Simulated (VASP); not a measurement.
# A VASP study of Gallium (PBE + D3(BJ)): structure first, properties next, part 2 of 2

What structure does Gallium take at this level, and what are its properties? Left out of this account: 1 further run (density of states: its dispersion library returned no energy). The start is a cell from a database of measured crystal structures.

VASP 6.6.1; PBE with D3(BJ); plane waves and PAW (Ga_d).

Still holding for the runs below: The k-mesh is coarse for a metal.

So far. Step 6 (Density of states (PBE + D3(BJ))): The finer mesh and the other smearing move the Fermi level by -0.05 eV from the 5×5×4 run, one measure of the sampling error in the zero of the bands above. Of the states within 0.3 eV of the Fermi level, the largest shares in the PAW spheres are Ga p 44 % and Ga s 9 %. The rest lies in smaller channels or between the spheres. The relaxed cell has a, b, c = 4.539, 7.559, 4.499 Å (conventional setting).

### Step 8. Independent-particle dielectric function (PBE + D3(BJ))

LOPTICS sums transitions from filled to empty bands. The mesh is finer than in the run before. NBANDS is raised for it.

Contents of INCAR:

```
SYSTEM = Ga
PREC = Accurate
ENCUT = 400
EDIFF = 1E-06
NELM = 100
ISMEAR = -1
SIGMA = 0.05
LREAL = .FALSE.
ALGO = Normal
GGA = PE
IVDW = 12
NBANDS = 58
LORBIT = 11
LWAVE = .FALSE.
LCHARG = .FALSE.
KPAR = 2
LOPTICS = .TRUE.
NEDOS = 1500
CSHIFT = 0.1
```

Contents of POSCAR:

```
Ga
1.0
    2.2696236201     -3.7794712162      0.0000000000
    2.2696236201      3.7794712162      0.0000000000
    0.0000000000      0.0000000000      4.4991018950
Ga
4
Direct
    0.3428689750      0.6571310250      0.4130854363
    0.1571310250      0.8428689750      0.9130854363
    0.6571310250      0.3428689750      0.5869145637
    0.8428689750      0.1571310250      0.0869145637
```

Contents of KPOINTS:

```
Automatic mesh
0
Gamma
7 7 6
0 0 0
```

PAW data sets: Ga_d (PBE family, release 64).

Run with:

```console
mpirun -np 2 vasp_std
```

The job ended after 99 s (2 MPI ranks of AMD EPYC 7R43, shared host; peak memory 0.8 GiB).

On this mesh force components of up to 0.14 eV/Å appear, so the relaxed positions are not converged with the sampling. These are independent-particle spectra without excitons or local fields, and fine structure depends on the mesh and on CSHIFT. The intraband (Drude) part is not in this spectrum.

Numbers from this step:

```yaml
bands: 58
irreducible_k_points: 64
free_energy_toten: -12.77 eV
energy_at_zero_smearing: -12.76 eV
fermi_energy: 5.156 eV
pressure: 0.06822 GPa
```

The imaginary dielectric function has structure finer than the step of the table below, so its rows give means over 0.5 eV, whole bins alone (the curve runs from 0 to 25.0 eV). Peaks (eV: height): xx 0.17: 1349; yy 0.49: 179, 2.06: 66.7; zz 0.10: 188, 1.05: 80.2, 2.06: 70.6.

Imaginary dielectric function against photon energy; means over each step:

| photon energy (eV) | xx | yy | zz |
| --- | --- | --- | --- |
| 0.5 | 312 | 133 | 36.0 |
| 1.0 | 76.3 | 45.3 | 53.8 |
| 1.5 | 29.2 | 34.2 | 41.6 |
| 2.0 | 35.6 | 55.3 | 61.5 |
| 2.5 | 22.7 | 34.3 | 41.0 |
| 3.0 | 13.4 | 25.5 | 17.6 |
| 3.5 | 6.82 | 11.8 | 10.8 |
| 4.0 | 4.85 | 8.58 | 7.42 |
| 4.5 | 4.33 | 7.85 | 5.93 |
| 5.0 | 2.71 | 5.10 | 4.22 |
| 5.5 | 1.95 | 3.81 | 2.44 |
| 6.0 | 1.43 | 2.49 | 1.98 |
| 6.5 | 1.12 | 1.97 | 1.47 |
| 7.0 | 0.855 | 1.53 | 1.03 |
| 7.5 | 0.695 | 1.33 | 0.942 |
| 8.0 | 0.611 | 1.13 | 0.892 |
| 8.5 | 0.476 | 0.810 | 0.541 |
| 9.0 | 0.419 | 0.647 | 0.464 |
| 9.5 | 0.331 | 0.613 | 0.361 |
| 10.0 | 0.275 | 0.577 | 0.341 |
| 10.5 | 0.221 | 0.411 | 0.282 |
| 11.0 | 0.177 | 0.317 | 0.222 |
| 11.5 | 0.202 | 0.289 | 0.173 |
| 12.0 | 0.145 | 0.232 | 0.160 |
| 12.5 | 0.116 | 0.178 | 0.138 |
| 13.0 | 0.110 | 0.161 | 0.128 |
| 13.5 | 0.117 | 0.174 | 0.125 |
| 14.0 | 0.113 | 0.133 | 0.124 |
| 14.5 | 0.125 | 0.169 | 0.134 |
| 15.0 | 0.164 | 0.233 | 0.231 |
| 15.5 | 0.200 | 0.250 | 0.248 |
| 16.0 | 0.279 | 0.331 | 0.296 |
| 16.5 | 0.265 | 0.266 | 0.269 |
| 17.0 | 0.219 | 0.264 | 0.275 |
| 17.5 | 0.240 | 0.277 | 0.247 |
| 18.0 | 0.251 | 0.269 | 0.256 |
| 18.5 | 0.261 | 0.267 | 0.237 |
| 19.0 | 0.252 | 0.267 | 0.242 |
| 19.5 | 0.252 | 0.254 | 0.221 |
| 20.0 | 0.250 | 0.252 | 0.250 |
| 20.5 | 0.212 | 0.214 | 0.215 |
| 21.0 | 0.218 | 0.214 | 0.247 |
| 21.5 | 0.216 | 0.217 | 0.233 |
| 22.0 | 0.212 | 0.207 | 0.198 |
| 22.5 | 0.217 | 0.224 | 0.211 |
| 23.0 | 0.183 | 0.206 | 0.203 |
| 23.5 | 0.207 | 0.228 | 0.225 |
| 24.0 | 0.200 | 0.208 | 0.224 |
| 24.5 | 0.195 | 0.209 | 0.213 |

Table of real dielectric function by photon energy:

```
photon energy (eV)       xx       yy       zz
                 0     2055      188      323
                 1    -61.4   -0.298     52.8
                 2    -18.1     8.50     11.1
                 3    -18.0    -18.7    -19.1
                 4    -11.5    -10.9    -11.9
                 5    -8.00    -8.66    -8.81
                 6    -4.68    -5.57    -4.87
                 7    -3.19    -3.74    -3.39
                 8    -2.21    -2.71    -2.41
                 9    -1.55    -1.91    -1.60
                10    -1.03    -1.46    -1.05
                11   -0.619   -0.922   -0.679
                12   -0.360   -0.605   -0.333
                13  -0.0722   -0.255  -0.0743
                14    0.144  -0.0233    0.146
                15    0.322    0.202    0.354
                16    0.440    0.298    0.410
                17    0.412    0.317    0.406
                18    0.476    0.380    0.437
                19    0.501    0.441    0.504
                20    0.538    0.453    0.561
                21    0.560    0.511    0.579
                22    0.621    0.566    0.600
                23    0.620    0.577    0.635
                24    0.631    0.573    0.631
```

Force by atom:

| atom | x (eV/Å) | y (eV/Å) | z (eV/Å) | size |
| --- | --- | --- | --- | --- |
| Ga1 | 0.000 | -0.138 | 0.023 | 0.140 |
| Ga2 | 0.000 | 0.138 | 0.023 | 0.140 |
| Ga3 | 0.000 | 0.138 | -0.023 | 0.140 |
| Ga4 | 0.000 | -0.138 | -0.023 | 0.140 |

### Step 9. Total and projected DOS (PBE + D3(BJ)), changed input

Here the states are counted by energy and projected on the atoms. Some settings are moved from the usual, to see what they do.

Contents of INCAR:

```
SYSTEM = Ga
PREC = High
ENCUT = 400
EDIFF = 1E-06
NELM = 100
ISMEAR = -5
SIGMA = 0.05
LREAL = .FALSE.
ALGO = Normal
GGA = PE
IVDW = 12
NBANDS = 40
LORBIT = 11
LWAVE = .FALSE.
LCHARG = .FALSE.
KPAR = 2
NEDOS = 2001
```

POSCAR is that of step 8.

KPOINTS is that of step 8.

Run with:

```console
mpirun -np 2 vasp_std
```

Wall time 66 s (2 MPI ranks); peak memory 0.36 GiB; 2.1 min of CPU time.

PREC = High changes the FFT grids.

This step gave:

| Property | Result |
| --- | --- |
| SCF cycles | 13 |
| bands | 40 |
| Fermi energy | 5.068 eV |
| pressure | 0.04808 GPa |
| DOS at the Fermi level | 0.3975 states/eV/cell |

The density of states has structure finer than the step of the table below, so its rows give means over 0.5 eV, whole bins alone (the curve runs from -12.0 to 4.58 eV). Peaks (eV: height): total -1.50: 2.62, 1.37: 2.60, 2.98: 2.27, 4.03: 2.08; Ga p -1.50: 1.11, 1.37: 0.782, 2.98: 0.798, 4.03: 0.79; Ga s -8.69: 0.461, -7.05: 0.591, -5.12: 0.596, 1.37: 0.564; Ga d -1.50: 0.0864, 1.37: 0.186, 2.98: 0.192, 4.03: 0.198.

States under -12.0 eV and over 4.6 eV are left out. The density of states by energy, zero at the Fermi level; means over each step; values in states/eV/cell:

| energy (eV) | total | Ga p | Ga s | Ga d |
| --- | --- | --- | --- | --- |
| -11.5 | 0 | 0 | 0 | 0 |
| -11.0 | 0.0754 | 7.4e-4 | 0.0406 | 5.1e-5 |
| -10.5 | 0.366 | 0.00792 | 0.194 | 0.00156 |
| -10.0 | 0.545 | 0.0201 | 0.282 | 0.00411 |
| -9.5 | 0.736 | 0.0375 | 0.375 | 0.00842 |
| -9.0 | 0.896 | 0.0576 | 0.449 | 0.0128 |
| -8.5 | 0.838 | 0.0637 | 0.413 | 0.0141 |
| -8.0 | 0.828 | 0.0729 | 0.403 | 0.0162 |
| -7.5 | 1.06 | 0.102 | 0.515 | 0.0236 |
| -7.0 | 1.16 | 0.121 | 0.554 | 0.0272 |
| -6.5 | 0.763 | 0.0876 | 0.358 | 0.0178 |
| -6.0 | 0.901 | 0.126 | 0.402 | 0.0218 |
| -5.5 | 1.25 | 0.198 | 0.535 | 0.0316 |
| -5.0 | 1.37 | 0.235 | 0.571 | 0.0362 |
| -4.5 | 1.13 | 0.207 | 0.466 | 0.0330 |
| -4.0 | 0.944 | 0.195 | 0.364 | 0.0293 |
| -3.5 | 1.03 | 0.245 | 0.352 | 0.0327 |
| -3.0 | 1.33 | 0.385 | 0.349 | 0.0399 |
| -2.5 | 1.33 | 0.446 | 0.254 | 0.0394 |
| -2.0 | 1.62 | 0.615 | 0.215 | 0.0505 |
| -1.5 | 2.26 | 0.954 | 0.192 | 0.0743 |
| -1.0 | 1.70 | 0.759 | 0.114 | 0.0612 |
| -0.5 | 1.42 | 0.630 | 0.121 | 0.0601 |
| 0.0 | 0.618 | 0.272 | 0.0516 | 0.0306 |
| 0.5 | 0.825 | 0.302 | 0.130 | 0.0523 |
| 1.0 | 1.63 | 0.547 | 0.325 | 0.109 |
| 1.5 | 2.29 | 0.710 | 0.467 | 0.166 |
| 2.0 | 1.62 | 0.529 | 0.289 | 0.124 |
| 2.5 | 1.55 | 0.525 | 0.253 | 0.123 |
| 3.0 | 2.00 | 0.696 | 0.307 | 0.166 |
| 3.5 | 1.65 | 0.601 | 0.240 | 0.143 |
| 4.0 | 1.92 | 0.729 | 0.215 | 0.182 |

Force by atom:

| atom | x (eV/Å) | y (eV/Å) | z (eV/Å) | size |
| --- | --- | --- | --- | --- |
| Ga1 | 0.000 | -0.136 | 0.030 | 0.140 |
| Ga2 | 0.000 | 0.136 | 0.030 | 0.140 |
| Ga3 | 0.000 | 0.136 | -0.030 | 0.140 |
| Ga4 | 0.000 | -0.136 | -0.030 | 0.140 |

Against the sound run “Density of states (PBE + D3(BJ))”, the energy at zero smearing moves by +0.0 meV an atom, the pressure by +0.01 GPa and the Fermi level by +0.00 eV. Of the states within 0.3 eV of the Fermi level, the largest shares in the PAW spheres are Ga p 44 % and Ga s 9 %. The rest lies in smaller channels or between the spheres.

### Step 10. Outcome

```json
{"relaxed volume": "19.30 Å³/atom", "relaxed conventional cell a, b, c": "4.539, 7.559, 4.499 Å", "space group after relaxing, within 0.02 Å": "Cmce (No. 64)", "band gap": "none, a metal", "DOS at the Fermi level": "0.397 states/eV/cell", "shallowest level of the frozen cores": "Ga1 3p, 94.5 eV deep"}
```

What this shows: With PBE + D3(BJ), Gallium relaxes to 19.30 Å³/atom in space group Cmce (held by the symmetry of the run) and comes out as a metal. Against the listed cell the volume lies -1.5 % (a +0.4 %, b -1.3 %, c -0.6 %). Bands along the symmetry lines (PBE + D3(BJ)): Of the bands kept, 4 cross the Fermi level on this path. Spin-orbit coupling is left out; it would split some degenerate bands. The k-sampling is coarse for a metal, so the Fermi level, pressures and the shape of the cell carry errors. No search among competing phases was made. All values are for a static lattice at zero temperature.

[Lines on the potential files, build, host, timing and source positions are cut from VASP's logs without a mark.]

[Logs are printed without paths, hosts, clocks, repeated set-up lines and the standing remarks that a program may print on its own settings, such as how far it seeks lower states.]

[Hosts, paths, dates, database ids (printed as entryN), source tags and the programs' standing remarks are cut or masked in the printed files.]

[A measured line is paired with the nearest computed mode of its activity, which favours agreement.]

[In band tables of VASP the shares of atoms and orbitals are scaled to a sum of 1 inside the atoms' spheres.]
